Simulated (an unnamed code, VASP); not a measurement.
# NbP2 in two plane-wave programs

Wanted: the spread between two codes on one cell, functional and k mesh. The cell is taken from a series of runs on this material, whose earlier steps may have relaxed, scaled, displaced or heated it; both programs get it as it stands.

Method: plane waves, with VASP 6.6.1 beside it; single point at PBEsol, in the unnamed code.

## 1. The structure

The cell holds 12 atoms: 8 P and 4 Nb. Its edges and angles: a = 3.304 Å, b = 4.741 Å, c = 26.441 Å, α = 90.0°, β = 90.0°, γ = 110.4°. It derives from NbP2. The (0 0 1) slab of NbP2, cut from the database cell (so at first; earlier steps may have moved the atoms). Vacuum lies along c.

Coordinates:

```
P Nb
1.0
     3.30373    0.00000    0.00000
    -1.65186    4.44400    0.00000
     0.00000    0.00000   26.44143
P Nb
8 4
Direct
  0.32889 0.65778 0.28365
  0.08540 0.17081 0.29687
  0.77620 0.55240 0.39083
  0.05239 0.10477 0.44016
  0.74305 0.48609 0.53254
  0.49581 0.99162 0.54630
  0.19037 0.38073 0.62182
  0.35314 0.70627 0.69831
  0.49080 0.98160 0.36511
  0.33779 0.67557 0.46588
  0.91381 0.82763 0.61525
  0.63187 0.26374 0.68806
```

## 2. VASP: single point, PBEsol

With cell and atoms fixed, the geometry can't cause a difference; cores, projectors, grids and the points listed under the comparison can.

Lines of VASP's logs that name or quote its potential files are left out.

File INCAR:

```
SYSTEM = NbP2
PREC = Accurate
ENCUT = 400
EDIFF = 1E-06
NELM = 100
ISMEAR = 0
SIGMA = 0.05
LREAL = .FALSE.
ALGO = Normal
GGA = PS
NBANDS = 58
LASPH = .TRUE.
LORBIT = 11
LWAVE = .FALSE.
LCHARG = .FALSE.
KPAR = 2
NCORE = 2
ISIF = 0
LDIPOL = .TRUE.
IDIPOL = 3
DIPOL = 0.5 0.5 0.496
LVHAR = .TRUE.
```

File POSCAR:

```
NbP2
1.0
    3.3037299200      0.0000000000      0.0000000000
   -1.6518649600      4.4440017400      0.0000000000
    0.0000000000      0.0000000000     26.4414266900
P Nb
8 4
Direct
    0.3288900900      0.6577801800      0.2836458100
    0.0854034500      0.1708069100      0.2968660800
    0.7762018200      0.5524036400      0.3908260100
    0.0523852700      0.1047705400      0.4401600300
    0.7430454400      0.4860908700      0.5325372700
    0.4958076200      0.9916152400      0.5463017700
    0.1903671900      0.3807343700      0.6218209100
    0.3531370800      0.7062741600      0.6983089700
    0.4908017300      0.9816034600      0.3651060000
    0.3377853600      0.6755707200      0.4658800400
    0.9138139500      0.8276278900      0.6152461200
    0.6318697100      0.2637394200      0.6880550400
```

File KPOINTS:

```
Automatic mesh
0
Gamma
5 5 1
0 0 0
```

Potentials, in the order of the species: P and Nb_sv (PBE family, release 64).

The run is started by

```console
$ mpirun -np 4 vasp_std
```

Numbers of over 12 decimals in the logs are rounded to 6 here.

The program printed:

```text
[banner, memory and clock lines left out]
running    4 mpi-ranks, on    1 nodes
 distrk:  each k-point on    2 cores,    2 groups
 distr:  one band on    2 cores,    1 groups

 POSCAR found type information on POSCAR P Nb
 POSCAR found :  2 types and      12 ions
|                                                                             |
|               ----> ADVICE to this user running VASP <----                  |
|                                                                             |
|     You enforced a specific xc type in the INCAR file but a different       |
|     [... a line on the potential file left out ...]
|     I HOPE YOU KNOW WHAT YOU ARE DOING!                                     |
|                                                                             |

 LDA part: xc-table for (Slater+PW92), standard interpolation
 POSCAR, INCAR and KPOINTS ok, starting setup
 FFT: planning ... GRIDC
 FFT: planning ... GRID_SOFT
 FFT: planning ... GRID
 WAVECAR not read
 entering main loop
       N       E                     dE             d eps       ncg     rms          rms(c)
DAV:   1     0.672924635922E+03    0.67292E+03   -0.40881E+04  1252   0.115E+03
DAV:   2    -0.297087513483E+02   -0.70263E+03   -0.68160E+03  1354   0.385E+02
DAV:   3    -0.933298769294E+02   -0.63621E+02   -0.62381E+02  1496   0.941E+01
DAV:   4    -0.100105699987E+03   -0.67758E+01   -0.67366E+01  1968   0.288E+01
DAV:   5    -0.100417455809E+03   -0.31176E+00   -0.31137E+00  1592   0.520E+00    0.205E+01
DAV:   6    -0.114773413900E+03   -0.14356E+02   -0.13162E+02  1696   0.328E+01    0.188E+01
DAV:   7    -0.128130786115E+03   -0.13357E+02   -0.39459E+02  1664   0.522E+01    0.214E+01
DAV:   8    -0.998303150973E+02    0.28300E+02   -0.14239E+02  1592   0.360E+01    0.102E+01
DAV:   9    -0.955203953432E+02    0.43099E+01   -0.24582E+01  1480   0.148E+01    0.453E+00
DAV:  10    -0.954995805412E+02    0.20815E-01   -0.49358E+00  1560   0.795E+00    0.265E+00
DAV:  11    -0.953787599999E+02    0.12082E+00   -0.10934E+00  1536   0.423E+00    0.190E+00
DAV:  12    -0.953595215010E+02    0.19238E-01   -0.16975E-01  1560   0.166E+00    0.138E+00
DAV:  13    -0.953424448456E+02    0.17077E-01   -0.17816E-01  1472   0.159E+00    0.602E-01
DAV:  14    -0.953347182694E+02    0.77266E-02   -0.12910E-01  1456   0.116E+00    0.426E-01
[...]
DAV:  27    -0.953305698743E+02   -0.13912E-04   -0.16715E-06   936   0.404E-03    0.131E-03
DAV:  28    -0.953305823877E+02   -0.12513E-04   -0.69907E-07   896   0.332E-03    0.114E-03
DAV:  29    -0.953305906064E+02   -0.82186E-05   -0.47426E-07   888   0.267E-03    0.128E-03
DAV:  30    -0.953305956267E+02   -0.50203E-05   -0.28882E-07   856   0.217E-03    0.930E-04
DAV:  31    -0.953306011021E+02   -0.54754E-05   -0.38369E-07   864   0.206E-03    0.813E-04
DAV:  32    -0.953306027763E+02   -0.16742E-05   -0.19869E-07   824   0.165E-03    0.425E-04
DAV:  33    -0.953306038910E+02   -0.11147E-05   -0.80985E-08   736   0.121E-03    0.287E-04
DAV:  34    -0.953306045253E+02   -0.63432E-06   -0.71943E-08   768   0.115E-03
   1 F= -.95330605E+02 E0= -.95326995E+02  d E =-.721830E-02
```

Parts of OUTCAR (step 2):

```text
ion  position               nearest neighbor table
   1  0.329  0.658  0.284-   2 2.19   9 2.59   2 2.84   2 2.84
   2  0.085  0.171  0.297-   1 2.19   9 2.59   9 2.59   1 2.84   1 2.84
   3  0.776  0.552  0.391-   9 2.61   9 2.61   9 2.63  10 2.64  10 2.64   4 2.78   4 2.90   4 2.90

  LATTYP: Found a base centered orthorhombic cell.
 ALAT       =     3.3037299200
 B/A-ratio  =     2.6902936061
 C/A-ratio  =     8.0035073478

 Subroutine GETGRP returns: Found  2 space group operations
 (whereof  2 operations were pure point group operations)

The static configuration has the point symmetry C_1h.

 Found      9 irreducible k-points:

   k-points           NKPTS =      9   k-points in BZ     NKDIM =      9   number of bands    NBANDS=     58

   dimension x,y,z NGX =    24 NGY =   32 NGZ =  180
   dimension x,y,z NGXF=    48 NGYF=   64 NGZF=  360

   ENCUT  =  400.0 eV  29.40 Ry    5.42 a.u.   5.39  7.73 43.12*2*pi/ulx,y,z

   NELECT =      92.0000    total number of electrons

 k-points in reciprocal lattice and weights: Automatic mesh
   0.00000000  0.00000000  0.00000000       0.040
   0.20000000  0.00000000  0.00000000       0.160
   0.40000000 -0.00000000  0.00000000       0.160
   0.00000000  0.20000000  0.00000000       0.080
   0.20000000  0.20000000  0.00000000       0.160
   0.40000000  0.20000000  0.00000000       0.160
  -0.40000000  0.20000000  0.00000000       0.080
   0.00000000  0.40000000  0.00000000       0.080
   0.20000000  0.40000000  0.00000000       0.080

 dipolmoment           0.000000      0.000000     -0.141226 electrons x Angstroem

 average (electrostatic) potential at core
       1 -86.0831       2 -85.9952       3 -85.9341       4 -85.9709       5 -86.3776
       6 -86.2266       7 -86.5590       8 -86.2814       9 -85.8976      10 -85.9200
      11 -86.2240      12 -86.1121

 E-fermi :   2.4098

 k-point     1 :       0.0000    0.0000    0.0000
  band No.  band energies     occupation
    ...
     41       1.1167      2.00000
     42       1.4145      2.00000
     43       1.5188      2.00000
     44       1.7583      2.00000
     45       1.8956      2.00000
     46       2.4499      0.25691
     47       2.6208      0.00000
     48       2.8495      0.00000
     49       3.3134      0.00000
     50       3.8063      0.00000
    ...

 k-point     2 :       0.2000    0.0000    0.0000
  band No.  band energies     occupation
    ...
     42       0.7289      2.00000
     43       1.2622      2.00000
     44       1.6263      2.00000
     45       1.8849      2.00000
     46       1.9760      2.00000
     47       2.4389      0.41084
     48       2.4694      0.09164
     49       3.1975      0.00000
     50       3.6615      0.00000
     51       3.7983      0.00000
    ...

 k-point     3 :       0.4000   -0.0000    0.0000
  band No.  band energies     occupation
    ...
     42       0.7386      2.00000
     43       0.9681      2.00000
     44       1.1836      2.00000
     45       2.0161      2.00000
     46       2.3367      1.96143
     47       2.5090      0.00503
     48       2.9779      0.00000
     49       3.5397      0.00000
     50       3.8750      0.00000
     51       4.1534      0.00000
    ...

  energy-cutoff  :      400.00
  volume of cell :      388.21
      direct lattice vectors                 reciprocal lattice vectors
     3.303729920  0.000000000  0.000000000     0.302688181  0.112511207  0.000000000
    -1.651864960  4.444001740  0.000000000     0.000000000  0.225022414  0.000000000
     0.000000000  0.000000000 26.441426690     0.000000000  0.000000000  0.037819442

 POSITION                                       TOTAL-FORCE (eV/Angst)
 -----------------------------------------------------------------------------------
      0.00000      2.92318      7.50000        -0.000000      0.585559     -0.655339
     -0.00000      0.75907      7.84956        -0.000000     -0.706186      1.127563
      1.65186      2.45488     10.33400        -0.000000     -0.106970      0.100134
      0.00000      0.46560     11.63846        -0.000000      0.131509     -0.005024
      1.65186      2.16019     14.08105         0.000000      0.071836     -0.002638
      0.00000      4.40674     14.44500        -0.000000     -0.046688      0.037874
      0.00000      1.69198     16.44183        -0.000000     -0.014504      0.059630
      0.00000      3.13868     18.46429         0.000000     -0.045176     -0.078319
      0.00000      4.36225      9.65392         0.000000      0.135352     -0.144787
     -0.00000      3.00224     12.31853        -0.000000     -0.002352     -0.301430
      1.65186      3.67798     16.26799         0.000000     -0.045632      0.006107
      1.65186      1.17206     18.19316        -0.000000      0.043252     -0.143771
 -----------------------------------------------------------------------------------
    total drift:                               -0.000038     -0.000323     -0.000136

  FREE ENERGIE OF THE ION-ELECTRON SYSTEM (eV)
  ---------------------------------------------------
  free  energy   TOTEN  =       -95.3306045253 eV

  energy  without entropy=      -95.3233862225  energy(sigma->0) =      -95.32699537

 vacuum level on the upper side and lower side of the slab         6.356         8.096

 total charge
# of ion       s       p       d       tot
------------------------------------------
    1        1.118   1.258   0.000   2.376
    2        1.075   1.353   0.000   2.428
    3        1.046   1.408   0.000   2.453
    4        1.040   1.416   0.000   2.455
    5        1.047   1.397   0.000   2.444
    6        1.042   1.421   0.000   2.463
    7        1.039   1.456   0.000   2.495
    8        1.047   1.403   0.000   2.450
    9        2.167   6.034   2.468  10.669
   10        2.166   6.040   2.493  10.699
   11        2.152   6.027   2.519  10.698
   12        2.154   6.004   2.574  10.732
--------------------------------------------------
tot         17.093  35.216  10.054  62.363

[... 3 further parts left out ...]
```

(Continued in part 2 of 2.)

[Lines on the potential files, build, host, timing and source positions are cut from VASP's logs without a mark.]

[Logs are printed without paths, hosts, clocks, repeated set-up lines and the standing remarks that a program may print on its own settings, such as how far it seeks lower states.]

[Hosts, paths, dates, database ids (printed as entryN), source tags and the programs' standing remarks are cut or masked in the printed files.]
